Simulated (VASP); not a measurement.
# Al₂O₃: convergence, self-consistent run

Al₂O₃, P1 (no. 1), 20 atoms in the cell. PBE; PAW potentials Al, O (PBE set). VASP 6.6.1.

Wanted: energy within 0.5 meV/atom; forces within 0.003 eV/Å.

What the run is for: forces in a large cell; Accuracy asked: tight; Cell repeated: 2 × 2 × 1.

POSCAR:
```
Al2O3
1.0
    5.7686498966      0.0000000000      0.0000000000
   -2.8843249484      4.9957973560      0.0000000000
    0.0000000000      0.0000000000      9.3367544600
Al O
8 12
Direct
    0.0006070000      0.0059880000      0.8499110000
    0.0019180000      0.4987660000      0.8535530000
    0.5050610000     -0.0074530000      0.8502440000
    0.4936450000      0.4974590000      0.8529880000
   -0.0072330000     -0.0034090000      0.1541280000
   -0.0035140000      0.4944710000      0.1450570000
    0.5001910000      0.0005490000      0.1575760000
    0.4919750000      0.4947870000      0.1491680000
    0.1734990000      0.3319220000      0.7783870000
    0.1630610000      0.8364950000      0.7734540000
    0.6633380000      0.3250460000      0.7796510000
    0.6633670000      0.8284950000      0.7731050000
    0.3260410000      0.1635970000      0.0000530000
    0.3420610000      0.6659980000     -0.0018620000
    0.8301420000      0.1646990000      0.0022240000
    0.8223060000      0.6466820000     -0.0005140000
    0.1665470000      0.3322960000      0.2224600000
    0.1555960000      0.8225990000      0.2260900000
    0.6676060000      0.3323120000      0.2260200000
    0.6737660000      0.8313260000      0.2217920000
```

The series start from Plane-wave cutoff (eV): 460; Projection operators (LREAL): Auto, ROPT -0.00025; Electronic threshold (eV): 1e-5; Parallel layout: defaults; Electronic algorithm: ALGO=Normal; Data layout and linear algebra: defaults. Each series keeps the choices made before it, and each single choice may use up half of a tolerance.

## Plane-wave cutoff (eV)

| Plane-wave cutoff (eV) | Energy less reference (meV/atom) | Forces, largest deviation (eV/Å) | SCF iterations | Time (s) |
|---|---|---|---|---|
| 360 | -23.85 | 0.0292 | 15 | 15 |
| 400 | -10.73 | 0.0172 | 15 | 21 |
| 460 | 0.38 | 0.0098 | 15 | 24 |
| 520 | 2.63 | 0.0139 | 15 | 27 |
| 640 (reference) | 0.00 | 0.0000 | 15 | 30 |

Chosen: 640; the next looser run is off by more than half of the tolerance, so convergence isn't shown beyond this value.

## Projection operators (LREAL)

| Projection operators (LREAL) | Energy less reference (meV/atom) | Forces, largest deviation (eV/Å) | SCF iterations | Time (s) |
|---|---|---|---|---|
| Auto, ROPT -0.005 | -9.18 | 0.1886 | 15 | 25 |
| Auto, ROPT -0.002 | -0.01 | 0.0431 | 15 | 26 |
| Auto, ROPT -0.001 | 0.11 | 0.0452 | 15 | 24 |
| Auto, ROPT -0.0005 | 0.06 | 0.0091 | 15 | 25 |
| Auto, ROPT -0.00025 | 0.07 | 0.0092 | 15 | 30 |
| Auto, ROPT -0.0001 | -0.21 | 0.0016 | 15 | 28 |
| False (reference) | 0.00 | 0.0000 | 15 | 24 |

Chosen: False; the one before it in the list is off by more than half of the tolerance.

## Electronic threshold (eV)

| Electronic threshold (eV) | Energy less reference (meV/atom) | Forces, largest deviation (eV/Å) | SCF iterations | Time (s) |
|---|---|---|---|---|
| 0.001 | -0.02 | 0.0208 | 12 | 19 |
| 0.0001 | 0.00 | 0.0013 | 15 | 23 |
| 1e-5 | 0.00 | 0.0011 | 15 | 24 |
| 1e-6 | 0.00 | 0.0010 | 16 | 25 |
| 1e-7 (reference) | 0.00 | 0.0000 | 18 | 28 |

Chosen: 0.0001, the loosest value from which every tighter one stays within half of the tolerance.

## Parallel layout

| Parallel layout | Energy less reference (meV/atom) | Forces, largest deviation (eV/Å) | SCF iterations | Time (s) |
|---|---|---|---|---|
| defaults | 0.00 | 0.0000 | 15 | 23 |
| NCORE=2 | 0.00 | 0.0004 | 15 | 23 |
| NCORE=4 | 0.00 | 0.0004 | 15 | 21 |
| NCORE=8 | 0.00 | 0.0005 | 15 | 21 |
| KPAR=2 | 0.00 | 0.0004 | 15 | 25 |
| KPAR=2 NCORE=2 | 0.00 | 0.0004 | 15 | 24 |
| KPAR=4 | 0.00 | 0.0004 | 15 | 31 |
| KPAR=4 NCORE=2 | 0.00 | 0.0005 | 15 | 30 |
| KPAR=8 | 0.00 | 0.0005 | 15 | 41 |
| NPAR=2 | 0.00 | 0.0004 | 15 | 21 |

Chosen: defaults; no other choice that stays within half of the tolerance saves 30 % of the time.

## Electronic algorithm

| Electronic algorithm | Energy less reference (meV/atom) | Forces, largest deviation (eV/Å) | SCF iterations | Time (s) |
|---|---|---|---|---|
| ALGO=Normal | 0.00 | 0.0000 | 15 | 23 |
| ALGO=Fast | 0.00 | 0.0020 | 14 | 25 |
| ALGO=VeryFast | 0.00 | 0.0036 | 20 | 34 |
| ALGO=All ISEARCH=1 | 0.00 | 0.0018 | 15 | 24 |

Chosen: ALGO=Normal.

All of these runs have EDIFF = 0.0001, as chosen above.

## Data layout and linear algebra

| Data layout and linear algebra | Energy less reference (meV/atom) | Forces, largest deviation (eV/Å) | SCF iterations | Time (s) |
|---|---|---|---|---|
| defaults | 0.00 | 0.0000 | 15 | 23 |
| LPLANE=False | 0.00 | 0.0000 | 15 | 25 |
| LSCALAPACK=False | 0.00 | 0.0000 | 15 | 25 |
| LSCALU=True | 0.00 | 0.0000 | 15 | 24 |

Chosen: defaults.

## All choices together

| Input | Energy less reference (meV/atom) | Forces, largest deviation (eV/Å) | Time (s) |
|---|---|---|---|
| the program's defaults (naive) | -11.48 | 0.0794 | 11 |
| chosen settings | 0.00 | 0.0013 | 23 |
| reference settings throughout | 0.00 | 0.0000 | 28 |

The chosen settings stay within the tolerance of the reference run, but the reference itself isn't shown to be converged in: Plane-wave cutoff (eV).

## The input

INCAR:
```
SYSTEM = Al2O3
GGA      = PE             ! functional
ISMEAR   = 0              ! smearing method
SIGMA    = 0.03           ! smearing width, eV
LWAVE    = .False.        ! write WAVECAR
LCHARG   = .False.        ! write CHGCAR
ISIF     = 2              ! what is computed and relaxed
ISYM     = 0            
PREC     = Accurate       ! precision mode
LASPH    = .True.         ! aspherical terms in the spheres
LREAL    = .False.        ! projectors in reciprocal space
ALGO     = Normal         ! electronic algorithm
EDIFF    = 1E-4           ! SCF threshold, eV
NELM     = 120            ! most SCF steps
GGA_COMPAT= .False.      
ENCUT    = 640            ! plane-wave cutoff, eV
EFERMI   = MIDGAP        
```

KPOINTS:
```
k-points
0
Gamma
  3 3 2
```

Commands:
```
cat potpaw_PBE.64/Al/POTCAR potpaw_PBE.64/O/POTCAR > POTCAR
mpirun -np 8 vasp_std > vasp.out
```

Limits: Only the k mesh 3 × 3 × 2 was run, so its error is untested.

The chosen input took VASP 6.6.1 23 s on 8 cores (Intel Xeon Platinum 8488C (Sapphire Rapids)), a shared host.

## An input that fails: Gamma-only program on a mesh of k points

VASP's message: You are using the Gamma-point-only version with more than one k-point or some other non-Gamma k-point.

k mesh: 3 × 3 × 2 becomes 2 × 2 × 2.

Changes against the starting input:
```
- NELM = 120
+ NELM = 95
- vasp_std
+ vasp_gam
(KPOINTS)
-k-points
+Automatic mesh
-  3 3 2
+  2 2 2
+  0 0 0
```
